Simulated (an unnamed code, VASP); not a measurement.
## KClO2: VASP beside the unnamed code

Aim: how closely do two programs agree when they are given the same cell, functional and k mesh?

Program: the unnamed code. Level of theory: plane waves, with VASP 6.6.1 beside it; single point at r2SCAN. Results are calculated unless marked as measured.

## 1. Starting point

The cell holds 64 atoms: 16 K, 16 Cl and 32 O. Cell: a = 9.724 Å, b = 9.724 Å, c = 19.241 Å, α = 125.7°, β = 125.7°, γ = 81.1°. It derives from KClO2.

## 2. VASP: single point, r2SCAN

A single point gives forces, pressure and levels at one fixed geometry, so differences don't come from the geometry; what else differs is listed under the comparison.

Lines of VASP's logs that name or quote its potential files are left out.

File INCAR:

```
SYSTEM = KClO2
PREC = Normal
ENCUT = 400
EDIFF = 1E-05
NELM = 120
ISMEAR = 0
SIGMA = 0.05
LREAL = Auto
ALGO = Normal
METAGGA = R2SCAN
LASPH = .TRUE.
LORBIT = 11
LWAVE = .FALSE.
LCHARG = .FALSE.
```

File POSCAR:

```
KClO2
1.0
    0.0000000000      6.3221173408      7.3886692084
    0.0000000000     -6.3221173408      7.3886692084
   12.3221077996      0.0000000000    -14.7773384168
K Cl O
16 16 32
Direct
    0.2500000000      0.2500000000      0.0000000000
    0.7500000000      0.7500000000      0.0000000000
    0.7500000000      0.2500000000      0.2500000000
    0.2500000000      0.7500000000      0.2500000000
    0.2500000000      0.2500000000      0.5000000000
    0.7500000000      0.7500000000      0.5000000000
    0.7500000000      0.2500000000      0.7500000000
    0.2500000000      0.7500000000      0.7500000000
    0.0000000000      0.0000000000      0.0000000000
    0.5000000000      0.5000000000      0.0000000000
    0.5000000000      0.0000000000      0.2500000000
    0.0000000000      0.5000000000      0.2500000000
    0.0000000000      0.0000000000      0.5000000000
    0.5000000000      0.5000000000      0.5000000000
    0.5000000000      0.0000000000      0.7500000000
    0.0000000000      0.5000000000      0.7500000000
    0.6401763359      0.6098236641      0.2500000000
    0.1401763359      0.1098236641      0.2500000000
    0.1401763359      0.6098236641      0.5000000000
    0.6401763359      0.1098236641      0.5000000000
    0.6401763359      0.6098236641      0.7500000000
    0.1401763359      0.1098236641      0.7500000000
    0.1401763359      0.6098236641      0.0000000000
    0.6401763359      0.1098236641      0.0000000000
    0.3598236641      0.3901763359      0.2500000000
    0.8598236641      0.8901763359      0.2500000000
    0.8598236641      0.3901763359      0.5000000000
    0.3598236641      0.8901763359      0.5000000000
    0.3598236641      0.3901763359      0.7500000000
    0.8598236641      0.8901763359      0.7500000000
    0.8598236641      0.3901763359      0.0000000000
    0.3598236641      0.8901763359      0.0000000000
    0.3898975767      0.5667472913      0.3533224340
    0.8898975767      0.0667472913      0.3533224340
    0.8898975766      0.5667472913      0.6033224340
    0.3898975766      0.0667472913      0.6033224340
    0.3898975766      0.5667472913      0.8533224340
    0.8898975766      0.0667472913      0.8533224340
    0.8898975767      0.5667472913      0.1033224340
    0.3898975767      0.0667472913      0.1033224340
    0.6101024234      0.4332527087      0.1466775660
    0.1101024234      0.9332527087      0.1466775660
    0.1101024233      0.4332527087      0.3966775660
    0.6101024233      0.9332527088      0.3966775660
    0.6101024234      0.4332527087      0.6466775660
    0.1101024234      0.9332527087      0.6466775660
    0.1101024234      0.4332527088      0.8966775660
    0.6101024234      0.9332527088      0.8966775660
    0.8167472913      0.6398975766      0.3533224339
    0.3167472913      0.1398975766      0.3533224339
    0.3167472913      0.6398975766      0.6033224340
    0.8167472913      0.1398975767      0.6033224340
    0.8167472912      0.6398975767      0.8533224340
    0.3167472912      0.1398975767      0.8533224340
    0.3167472913      0.6398975767      0.1033224340
    0.8167472913      0.1398975767      0.1033224340
    0.1832527087      0.3601024234      0.1466775660
    0.6832527088      0.8601024234      0.1466775660
    0.6832527087      0.3601024234      0.3966775660
    0.1832527087      0.8601024234      0.3966775660
    0.1832527088      0.3601024233      0.6466775660
    0.6832527087      0.8601024234      0.6466775660
    0.6832527087      0.3601024234      0.8966775660
    0.1832527087      0.8601024234      0.8966775660
```

File KPOINTS:

```
Automatic mesh
0
Gamma
2 2 2
0 0 0
```

Potentials, in the order of the species: K_pv, Cl and O (PBE family, release 64).

Run with:

```sh
$ export OMP_NUM_THREADS=5
$ mpirun -np 1 vasp_std
```

Numbers of over 12 decimals in the logs are rounded to 6 here.

Log:

```text
[banner, memory and clock lines left out]
running    1 mpi-ranks, on    1 nodes
[...]
Offloading initialized ...    1 GPUs detected
[...]
|                                                                             |
|               ----> ADVICE to this user running VASP <----                  |
|                                                                             |
|     You enforced a specific xc type in the INCAR file but a different       |
|     [... a line on the potential file left out ...]
|     I HOPE YOU KNOW WHAT YOU ARE DOING!                                     |
|                                                                             |

 LDA part: xc-table for (None), standard interpolation
 POSCAR, INCAR and KPOINTS ok, starting setup
[...]
entering main loop
       N       E                     dE             d eps       ncg     rms          rms(c)
DAV:   1     0.357782719855E+04    0.35778E+04   -0.16851E+05  3036   0.131E+03
DAV:   2    -0.109535734960E+03   -0.36874E+04   -0.35401E+04  3596   0.372E+02
DAV:   3    -0.584523797781E+03   -0.47499E+03   -0.47073E+03  3511   0.140E+02
DAV:   4    -0.598008710377E+03   -0.13485E+02   -0.13239E+02  3400   0.234E+01
[...]
DAV:  13    -0.433764482838E+03    0.94890E-04   -0.16633E-04  3400   0.327E-02    0.452E-02
DAV:  14    -0.433764512216E+03   -0.29378E-04   -0.36505E-05  2552   0.129E-02    0.118E-02
DAV:  15    -0.433764512863E+03   -0.64701E-06   -0.32345E-06  1744   0.473E-03
   1 F= -.43376451E+03 E0= -.43376451E+03  d E =-.358723E-11
```

OUTCAR, selected parts (step 2):

```text
  Total      -15.8170513    -17.2487130    -20.4362046      0.0000000      0.0000000      0.0000000
  in kB      -22.0136638    -24.0062046    -28.4424530      0.0000000      0.0000000      0.0000000
  external PRESSURE =     -24.8207738 kB  Pullay stress =       0.0000000 kB

 POSITION                                       TOTAL-FORCE (eV/Angst)
 -----------------------------------------------------------------------------------
      0.00000      0.00000      3.69433        -0.000000      0.000000     -0.000000
      0.00000      0.00000     11.08300         0.000000      0.000000     -0.000000
      3.08053      3.16106      3.69433         0.000000      0.000000     -0.000000
      3.08053     -3.16106      3.69433         0.000000      0.000000     -0.000000
      6.16105      0.00000     -3.69433        -0.000000      0.000000     -0.000000
      6.16105      0.00000      3.69433         0.000000      0.000000     -0.000000
      9.24158      3.16106     -3.69433         0.000000      0.000000      0.000000
      9.24158     -3.16106     -3.69433         0.000000      0.000000     -0.000000
      0.00000      0.00000      0.00000        -0.000000      0.000000     -0.000000
      0.00000      0.00000      7.38867        -0.000000      0.000000      0.000000
      3.08053      3.16106      0.00000        -0.000000      0.000000      0.000000
      3.08053     -3.16106      0.00000         0.000000      0.000000      0.000000
      6.16105      0.00000     -7.38867         0.000000      0.000000      0.000000
      6.16105      0.00000      0.00000        -0.000000      0.000000      0.000000
[...]
-----------------------------------------------------------------------------------
    total drift:                                0.000003      0.000004     -0.000013

  FREE ENERGIE OF THE ION-ELECTRON SYSTEM (eV)
  ---------------------------------------------------
  free  energy   TOTEN  =      -433.7645128627 eV

  energy  without entropy=     -433.7645128627  energy(sigma->0) =     -433.76451286

[... 1 further part left out ...]
```

The gap is read on the k-mesh alone, so it is an upper bound where the band edges lie off the mesh. The PAW data sets were made with PBE, which is usual practice but a small mismatch for other functionals.

(Part 1 of 2 ends here.)

[Lines on the potential files, build, host, timing and source positions are cut from VASP's logs without a mark.]

[Logs are printed without paths, hosts, clocks, repeated set-up lines and the standing remarks that a program may print on its own settings, such as how far it seeks lower states.]

[Hosts, paths, dates, database ids (printed as entryN), source tags and the programs' standing remarks are cut or masked in the printed files.]
